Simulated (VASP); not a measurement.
# BaFeO3 (Pm-3m) in VASP: notebook

Runs on BaFeO3. Level: PBEsol+U. Tasks: single point.

Program: VASP 6.6.1. These are calculated values, not measurements. Logs are shortened: lines on timing, memory, paths and dates and some standing lists are left out, and cuts for length are marked.

### 1 The cell of the first run

It takes space group Pm-3m (No. 221, cubic). Conventional cell: a = 4.020 Å, b = 4.020 Å, c = 4.020 Å, α = 90.00°, β = 90.00°, γ = 90.00°. Within 3.7 Å of Ba (site symmetry m-3m) lie 12 O at 2.84 Å and 8 Fe at 3.48 Å. Within 2.7 Å of Fe (site symmetry m-3m) lie 6 O at 2.01 Å. O (site symmetry 4/mmm) has 2 Fe at 2.01 Å within 2.7 Å.

### 2 Single point, PBEsol+U, collinear spin, ferromagnetic start

INCAR

```
PREC     = Accurate       # precision mode
ENCUT    = 600            # plane-wave cutoff, eV
EDIFF    = 1E-6           # SCF threshold, eV
ISMEAR   = 0              # smearing method
SIGMA    = 0.1            # smearing width, eV
LREAL    = False          # projectors in reciprocal space
LASPH    = True           # aspherical terms in the spheres
NELM     = 200            # most SCF steps
ALGO     = Normal         # electronic algorithm
ISIF     = 2              # what is computed and relaxed
LWAVE    = False          # write WAVECAR
LCHARG   = False          # write CHGCAR
ISPIN    = 2              # spin polarisation
MAGMOM   = 0 4 0 0 0      # initial moments
LORBIT   = 11             # projections on sites
LMAXMIX  = 4              # l up to which the mixer works
LDAU     = True           # DFT+U
LDAUTYPE = 2            
LDAUL    = -1 2 -1        # shell
LDAUU    = 0 4 0          # U, eV
LDAUJ    = 0 0 0        
LDAUPRINT= 1            
GGA      = PS             # functional
NBANDS   = 30             # bands
GGA_COMPAT= False
```

KPOINTS

```
Automatic mesh
0
Gamma
  4 4 4
```

POSCAR

```
BaFeO3
1.0
    4.0200000000      0.0000000000      0.0000000000
    0.0000000000      4.0200000000      0.0000000000
    0.0000000000      0.0000000000      4.0200000000
Ba Fe O
1 1 3
Direct
    0.0000000000      0.0000000000      0.0000000000
    0.5000000000      0.5000000000      0.5000000000
    0.5000000000      0.5000000000      0.0000000000
    0.0000000000      0.5000000000      0.5000000000
    0.5000000000      0.0000000000      0.5000000000
```

Potentials or basis: VASP PAW PBE potentials, release 64 (Ba_sv, Fe, O).

Run with:

```bash
cat potpaw_PBE.64/Ba_sv/POTCAR potpaw_PBE.64/Fe/POTCAR potpaw_PBE.64/O/POTCAR > POTCAR
mpirun -np 1 vasp_std > vasp.out
```

OUTCAR:

```text
PREC = Accurate
   ENCUT = 600
   EDIFF = 1E-6
   ISMEAR = 0
   LREAL = False
   LASPH = True
   NELM = 200
   ISIF = 2
   ISPIN = 2
   LORBIT = 11
   GGA = PS

 ion  position               nearest neighbor table
   1  0.000  0.000  0.000-   3 2.84   4 2.84   5 2.84   4 2.84   5 2.84   3 2.84   4 2.84   4 2.84
                             3 2.84   5 2.84   5 2.84   3 2.84   2 3.48   2 3.48   2 3.48   2 3.48
   2  0.500  0.500  0.500-   3 2.01   4 2.01   5 2.01   3 2.01   5 2.01   4 2.01   1 3.48   1 3.48
                             1 3.48   1 3.48   1 3.48   1 3.48   1 3.48   1 3.48
   3  0.500  0.500  0.000-   2 2.01   2 2.01   1 2.84   1 2.84   1 2.84   1 2.84
   4  0.000  0.500  0.500-   2 2.01   2 2.01   1 2.84   1 2.84   1 2.84   1 2.84
   5  0.500  0.000  0.500-   2 2.01   2 2.01   1 2.84   1 2.84   1 2.84   1 2.84

  LATTYP: Found a simple cubic cell.
 ALAT       =     4.0200000000

  Lattice vectors:

 A1 = (   4.0200000000,   0.0000000000,   0.0000000000)
 A2 = (   0.0000000000,   4.0200000000,   0.0000000000)
 A3 = (   0.0000000000,   0.0000000000,   4.0200000000)

Analysis of symmetry for initial positions (statically):
=====================================================================
 Subroutine PRICEL returns:
 Original cell was already a primitive cell.

 Routine SETGRP: Setting up the symmetry group for a
 simple cubic supercell.

 Subroutine GETGRP returns: Found 48 space group operations
 (whereof 48 operations were pure point group operations)
 out of a pool of 48 trial point group operations.

The static configuration has the point symmetry O_h .

Analysis of symmetry for dynamics (positions and initial velocities):
=====================================================================
 Subroutine PRICEL returns:
 Original cell was already a primitive cell.

 Routine SETGRP: Setting up the symmetry group for a
 simple cubic supercell.

 Subroutine GETGRP returns: Found 48 space group operations
 (whereof 48 operations were pure point group operations)
 out of a pool of 48 trial point group operations.

The dynamic configuration has the point symmetry O_h .

Analysis of structural, dynamic, and magnetic symmetry:
=====================================================================
 Subroutine PRICEL returns:
 Original cell was already a primitive cell.

 Routine SETGRP: Setting up the symmetry group for a
 simple cubic supercell.

 Subroutine GETGRP returns: Found 48 space group operations
 (whereof 48 operations were pure point group operations)
 out of a pool of 48 trial point group operations.

The overall configuration has the point symmetry O_h .

 Subroutine INISYM returns: Found 48 space group operations
 (whereof 48 operations are pure point group operations),
 and found     1 'primitive' translations

----------------------------------------------------------------------------------------

                                     Primitive cell

  volume of cell :      64.9648

  direct lattice vectors                    reciprocal lattice vectors
     4.020000000  0.000000000  0.000000000     0.248756219  0.000000000  0.000000000
     0.000000000  4.020000000  0.000000000     0.000000000  0.248756219  0.000000000
     0.000000000  0.000000000  4.020000000     0.000000000  0.000000000  0.248756219

  length of vectors
     4.020000000  4.020000000  4.020000000     0.248756219  0.248756219  0.248756219

  position of ions in fractional coordinates (direct lattice)
     0.000000000  0.000000000  0.000000000
     0.500000000  0.500000000  0.500000000
     0.500000000  0.500000000  0.000000000
     0.000000000  0.500000000  0.500000000
     0.500000000  0.000000000  0.500000000

  ion indices of the primitive-cell ions
   primitive index   ion index
                 1           1
[... 82 lines left out ...]
  volume/ion in A,a.u.               =      12.99        87.68
  Fermi-wavevector in a.u.,A,eV,Ry     =   1.344672  2.541061 24.601267  1.808142
  Thomas-Fermi vector in A             =   2.472647
   LORBIT       =     11    0 simple, 1 ext, 2 COOP (PROOUT), +10 PAW based schemes
 LDA+U is selected, type is set to LDAUTYPE =  2
   angular momentum for each species LDAUL =    -1    2   -1
   U (eV)           for each species LDAUU =   0.0  4.0  0.0
   J (eV)           for each species LDAUJ =   0.0  0.0  0.0
   GGA     = PS    functional components
   LHFCALC =     F    Hartree Fock is set to
   AEXX    =    0.0000 exact exchange contribution
   IVDW    =     0    specifies the selected vdW correction
   LEPSILON=     F    determine dielectric tensor
   LRPA    =     F    only Hartree local field effects (RPA)
 spin polarized calculation
 Gauss-broadening in eV      SIGMA  =   0.10
  energy-cutoff  :      600.00
  volume of cell :       64.96
 maximum number of plane-waves:      2178
   NGX = 17   NGY = 17   NGZ = 17

atom =   2  type =  2  l = 2

 onsite density matrix

spin component  1

  0.9825 -0.0000 -0.0000  0.0000  0.0000
 -0.0000  0.9825 -0.0000  0.0000  0.0000
 -0.0000 -0.0000  0.9420 -0.0000  0.0000
  0.0000  0.0000 -0.0000  0.9825 -0.0000
  0.0000  0.0000  0.0000 -0.0000  0.9420

spin component  2

  0.1428  0.0000  0.0000 -0.0000 -0.0000
  0.0000  0.1428  0.0000 -0.0000 -0.0000
  0.0000  0.0000  0.2784 -0.0000  0.0000
 -0.0000 -0.0000 -0.0000  0.1428  0.0000
 -0.0000 -0.0000  0.0000  0.0000  0.2784

 occupancies and eigenvectors

  o =  0.1428  v =  0.0000  0.0000  0.0000  0.0000  0.0000  0.0000 -0.9978 -0.0000 -0.0662  0.0000      0.0000  0.0000  0.0000  0.0000  0.0000  0.0000  0.0000  0.0000  0.0000  0.0000
  o =  0.1428  v =  0.0000  0.0000  0.0000  0.0000  0.0000  0.0000  0.0662  0.0000 -0.9978  0.0000      0.0000  0.0000  0.0000  0.0000  0.0000  0.0000  0.0000  0.0000  0.0000  0.0000
  o =  0.1428  v =  0.0000  0.0000  0.0000  0.0000  0.0000  1.0000  0.0000  0.0000  0.0000  0.0000      0.0000  0.0000  0.0000  0.0000  0.0000  0.0000  0.0000  0.0000  0.0000  0.0000
  o =  0.2784  v =  0.0000  0.0000  0.0000  0.0000  0.0000  0.0000  0.0000 -1.0000 -0.0000  0.0011      0.0000  0.0000  0.0000  0.0000  0.0000  0.0000  0.0000  0.0000  0.0000  0.0000
  o =  0.2784  v =  0.0000  0.0000  0.0000  0.0000  0.0000  0.0000  0.0000  0.0011  0.0000  1.0000      0.0000  0.0000  0.0000  0.0000  0.0000  0.0000  0.0000  0.0000  0.0000  0.0000
  o =  0.9420  v =  0.0000 -0.0000  0.0104 -0.0000 -0.9999  0.0000  0.0000  0.0000  0.0000  0.0000      0.0000  0.0000  0.0000  0.0000  0.0000  0.0000  0.0000  0.0000  0.0000  0.0000
  o =  0.9420  v =  0.0000  0.0000 -0.9999 -0.0000 -0.0104  0.0000  0.0000  0.0000  0.0000  0.0000      0.0000  0.0000  0.0000  0.0000  0.0000  0.0000  0.0000  0.0000  0.0000  0.0000
  o =  0.9825  v =  1.0000  0.0000  0.0000  0.0000  0.0000  0.0000  0.0000  0.0000  0.0000  0.0000      0.0000  0.0000  0.0000  0.0000  0.0000  0.0000  0.0000  0.0000  0.0000  0.0000
  o =  0.9825  v =  0.0000  0.2163  0.0000 -0.9763  0.0000  0.0000  0.0000  0.0000  0.0000  0.0000      0.0000  0.0000  0.0000  0.0000  0.0000  0.0000  0.0000  0.0000  0.0000  0.0000
  o =  0.9825  v =  0.0000  0.9763  0.0000  0.2163 -0.0000  0.0000  0.0000  0.0000  0.0000  0.0000      0.0000  0.0000  0.0000  0.0000  0.0000  0.0000  0.0000  0.0000  0.0000  0.0000

 number of electron      36.0000009 magnetization       4.1912033

 Free energy of the ion-electron system (eV)
  ---------------------------------------------------
  ext. energy  EPLUGINS =         0.00000000
  ---------------------------------------------------
  free energy    TOTEN  =       -33.86356461 eV

  energy without entropy =      -33.85058654  energy(sigma->0) =      -33.85707557

 E-fermi :   2.4509     XC(G=0): -11.3292

 val. band max:        2.4097273210   @ k =   0.5000   0.5000   0.0000
 cond. band min:       2.4526448353   @ k =   0.5000   0.5000   0.2500
 fundamental gap:      0.0429175143
 Fermi energy:         2.4509048613

 spin component 1

 k-point     1 :       0.0000    0.0000    0.0000
  band No.  band energies     occupation
      1     -22.2409      1.00000
      2     -14.8216      1.00000
      3     -13.9292      1.00000
      4     -13.9292      1.00000
      5      -7.4402      1.00000
      6      -7.4402      1.00000
[... 319 lines left out ...]
     29      17.0189      0.00000
     30      17.0275      0.00000
 Fermi energy:         2.4509048613

 spin component 2

 k-point     1 :       0.0000    0.0000    0.0000
  band No.  band energies     occupation
      1     -22.2332      1.00000
      2     -14.6580      1.00000
      3     -13.5652      1.00000
      4     -13.5652      1.00000
      5      -7.4221      1.00000
      6      -7.4221      1.00000
[... 319 lines left out ...]
     29      17.3318      0.00000
     30      17.3318      0.00000

------------------------ aborting loop because EDIFF is reached ----------------------------------------

  FORCE on cell =-STRESS in cart. coord.  units (eV):
  Direction    XX          YY          ZZ          XY          YZ          ZX
  --------------------------------------------------------------------------------------
  -------------------------------------------------------------------------------------
  Total       -2.7269236     -2.7269236     -2.7269236      0.0000000      0.0000000      0.0000000
  in kB      -67.2520297    -67.2520297    -67.2520297      0.0000000      0.0000000      0.0000000
  external PRESSURE =     -67.2520297 kB  Pullay stress =       0.0000000 kB

 VOLUME and BASIS-vectors are now :
 -----------------------------------------------------------------------------
  energy-cutoff  :      600.00
  volume of cell :       64.96
      direct lattice vectors                 reciprocal lattice vectors
     4.020000000  0.000000000  0.000000000     0.248756219  0.000000000  0.000000000
     0.000000000  4.020000000  0.000000000     0.000000000  0.248756219  0.000000000
     0.000000000  0.000000000  4.020000000     0.000000000  0.000000000  0.248756219

 POSITION                                       TOTAL-FORCE (eV/Angst)
 -----------------------------------------------------------------------------------
      0.00000      0.00000      0.00000         0.000000      0.000000      0.000000
      2.01000      2.01000      2.01000         0.000000      0.000000      0.000000
      2.01000      2.01000      0.00000         0.000000      0.000000      0.000000
      0.00000      2.01000      2.01000         0.000000      0.000000      0.000000
      2.01000      0.00000      2.01000         0.000000      0.000000      0.000000
 -----------------------------------------------------------------------------------
    total drift:                                0.000000     -0.000000     -0.000000

  FREE ENERGIE OF THE ION-ELECTRON SYSTEM (eV)
  ---------------------------------------------------
  free  energy   TOTEN  =       -33.8635646087 eV

  energy  without entropy=      -33.8505865358  energy(sigma->0) =      -33.85707557

 total charge

# of ion       s       p       d       tot
------------------------------------------
    1        2.002   5.629   0.317   7.947
    2        0.387   0.567   5.792   6.746
    3        1.559   3.370   0.000   4.929
    4        1.559   3.370   0.000   4.929
    5        1.559   3.370   0.000   4.929
--------------------------------------------------
tot          7.066  16.306   6.109  29.481

 magnetization (x)

# of ion       s       p       d       tot
------------------------------------------
    1        0.001   0.001   0.005   0.007
    2        0.031   0.029   3.844   3.904
    3        0.010   0.057   0.000   0.066
    4        0.010   0.057   0.000   0.066
    5        0.010   0.057   0.000   0.066
--------------------------------------------------
tot          0.061   0.200   3.849   4.110
```

Run time: 35 s. Hardware: 1 thread of Oxide Virtual Turin-like, shared host; peak memory 0.19 GiB.

What came out:

| Quantity | Value |
| --- | --- |
| Free energy | -33.8636 eV |
| Pressure | -6.7 GPa |
| Net moment | 4.19 μB per cell |
| Site moments | Ba +0.01; Fe +3.90; O +0.07 μB |
| Valence electrons inside the program's atomic spheres | Ba 7.95; Fe 6.75; O 4.93 |

Eigenvalues of the final occupation matrices:
```csv
site,spin,trace,eigenvalues
site 2 d,1,4.83,0.94 0.94 0.98 0.98 0.98
site 2 d,2,0.99,0.14 0.14 0.14 0.28 0.28
```

Caveat: the k points lie up to 0.39 Å⁻¹ apart; the PAW data sets were made with another functional, which shifts forces and pressure a little; spin-orbit coupling is left out, which moves the levels of the heavy elements; a cell with one magnetic atom can't hold antiferromagnetic order, which such compounds often take.

### 3 Single point, PBEsol+U, collinear spin, ferromagnetic start

This run uses another cell than the first one, of 12.22 Å³/atom.

INCAR

```
ALGO = Normal ; EDIFF = 1E-6
ENCUT = 600 ; GGA = PS
GGA_COMPAT = F ; ISIF = 2
ISMEAR = 0 ; ISPIN = 2
LASPH = T ; LCHARG = F
LDAU = T ; LDAUJ = 0 0 0
LDAUL = -1 2 -1 ; LDAUPRINT = 1
LDAUTYPE = 2 ; LDAUU = 0 4 0
LMAXMIX = 4 ; LORBIT = 11
LREAL = F ; LWAVE = F
MAGMOM = 0 3.94 0 0 0 ; NBANDS = 30
NELM = 200 ; PREC = Accurate
SIGMA = 0.1
```

KPOINTS

```
k-points
0
Gamma
  10 10 10
```

POSCAR, as its differences from that of step 2:

```diff
@@ -2,5 +2,5 @@
 1.0
-    4.0200000000      0.0000000000      0.0000000000
-    0.0000000000      4.0200000000      0.0000000000
-    0.0000000000      0.0000000000      4.0200000000
+    3.9385414566      0.0000000000      0.0000000000
+    0.0000000000      3.9385414566      0.0000000000
+    0.0000000000      0.0000000000      3.9385414566
 Ba Fe O
```

Potentials or basis: VASP PAW PBE potentials, release 64 (Ba_sv, Fe, O).

Run with:

```bash
cat potpaw_PBE.64/Ba_sv/POTCAR potpaw_PBE.64/Fe/POTCAR potpaw_PBE.64/O/POTCAR > POTCAR
mpirun -np 1 vasp_std > vasp.out
```

OUTCAR:

```text
EDIFF = 1E-6
   ENCUT = 600
   GGA = PS
   ISIF = 2
   ISMEAR = 0
   ISPIN = 2
   LASPH = T
   LORBIT = 11
   LREAL = F
   NELM = 200
   PREC = Accurate

 ion  position               nearest neighbor table
   1  0.000  0.000  0.000-   3 2.78   4 2.78   5 2.78   4 2.78   5 2.78   3 2.78   4 2.78   4 2.78
                             3 2.78   5 2.78   5 2.78   3 2.78   2 3.41   2 3.41   2 3.41   2 3.41
   2  0.500  0.500  0.500-   3 1.97   4 1.97   5 1.97   3 1.97   5 1.97   4 1.97   1 3.41   1 3.41
                             1 3.41   1 3.41   1 3.41   1 3.41   1 3.41   1 3.41
   3  0.500  0.500  0.000-   2 1.97   2 1.97   1 2.78   1 2.78   1 2.78   1 2.78
   4  0.000  0.500  0.500-   2 1.97   2 1.97   1 2.78   1 2.78   1 2.78   1 2.78
   5  0.500  0.000  0.500-   2 1.97   2 1.97   1 2.78   1 2.78   1 2.78   1 2.78

  LATTYP: Found a simple cubic cell.
 ALAT       =     3.9385414566

  Lattice vectors:

 A1 = (   3.9385414566,   0.0000000000,   0.0000000000)
 A2 = (   0.0000000000,   3.9385414566,   0.0000000000)
[... 1838 lines left out ...]
  -------------------------------------------------------------------------------------
  Total        0.3675534      0.3675534      0.3675534      0.0000000      0.0000000      0.0000000
  in kB        9.6388388      9.6388388      9.6388388      0.0000000      0.0000000      0.0000000
  external PRESSURE =       9.6388388 kB  Pullay stress =       0.0000000 kB

 VOLUME and BASIS-vectors are now :
 -----------------------------------------------------------------------------
  energy-cutoff  :      600.00
  volume of cell :       61.10
      direct lattice vectors                 reciprocal lattice vectors
     3.938541457  0.000000000  0.000000000     0.253901098  0.000000000  0.000000000
     0.000000000  3.938541457  0.000000000     0.000000000  0.253901098  0.000000000
     0.000000000  0.000000000  3.938541457     0.000000000  0.000000000  0.253901098

 POSITION                                       TOTAL-FORCE (eV/Angst)
 -----------------------------------------------------------------------------------
      0.00000      0.00000      0.00000         0.000000      0.000000      0.000000
      1.96927      1.96927      1.96927         0.000000      0.000000      0.000000
      1.96927      1.96927      0.00000         0.000000      0.000000      0.000000
      0.00000      1.96927      1.96927         0.000000      0.000000      0.000000
      1.96927      0.00000      1.96927         0.000000      0.000000      0.000000
 -----------------------------------------------------------------------------------
    total drift:                                0.000000     -0.000000     -0.000000

  FREE ENERGIE OF THE ION-ELECTRON SYSTEM (eV)
  ---------------------------------------------------
  free  energy   TOTEN  =       -33.9802961108 eV

  energy  without entropy=      -33.9727781037  energy(sigma->0) =      -33.97653711

 total charge

# of ion       s       p       d       tot
------------------------------------------
    1        2.006   5.640   0.360   8.006
    2        0.412   0.630   5.859   6.901
    3        1.561   3.398   0.000   4.958
    4        1.561   3.398   0.000   4.958
    5        1.561   3.398   0.000   4.958
--------------------------------------------------
tot          7.100  16.463   6.219  29.783

 magnetization (x)

# of ion       s       p       d       tot
------------------------------------------
    1        0.001   0.003   0.006   0.010
    2        0.029   0.029   3.744   3.802
    3        0.010   0.075   0.000   0.085
    4        0.010   0.075   0.000   0.085
    5        0.010   0.075   0.000   0.085
--------------------------------------------------
tot          0.061   0.256   3.749   4.066
```

stdout:

```text
POSCAR found type information on POSCAR BaFeO
 POSCAR found :  3 types and       5 ions
 scaLAPACK will be used
 -----------------------------------------------------------------------------
|                                                                             |
|                                                                             |
|     You enforced a specific xc type in the INCAR file but a different       |
|     I HOPE YOU KNOW WHAT YOU ARE DOING!                                     |
|                                                                             |
 -----------------------------------------------------------------------------

 LDA part: xc-table for (Slater+PW92), standard interpolation
 POSCAR, INCAR and KPOINTS ok, starting setup
 FFT: planning ... GRIDC
 FFT: planning ... GRID_SOFT
 FFT: planning ... GRID
 WAVECAR not read
 entering main loop
```

It took 2.2 min on 1 thread of Oxide Virtual Turin-like, shared host; peak memory 0.31 GiB.

What came out:

```yaml
Free_energy: -33.9803 eV
Pressure: 1.0 GPa
Net_moment: 4.16 μB per cell
Site_moments: Ba +0.01; Fe +3.80; O +0.09 μB
Valence_electrons_inside_the_program's_atomic_spheres: Ba 8.01; Fe 6.90; O 4.96
```

Eigenvalues of the final occupation matrices:
```
    site  spin  trace               eigenvalues
site 2 d     1   4.82  0.93 0.93 0.99 0.99 0.99
site 2 d     2   1.07  0.15 0.15 0.15 0.30 0.30
```

Caveat: the PAW data sets were made with another functional, which shifts forces and pressure a little; spin-orbit coupling is left out, which moves the levels of the heavy elements; a cell with one magnetic atom can't hold antiferromagnetic order, which such compounds often take.
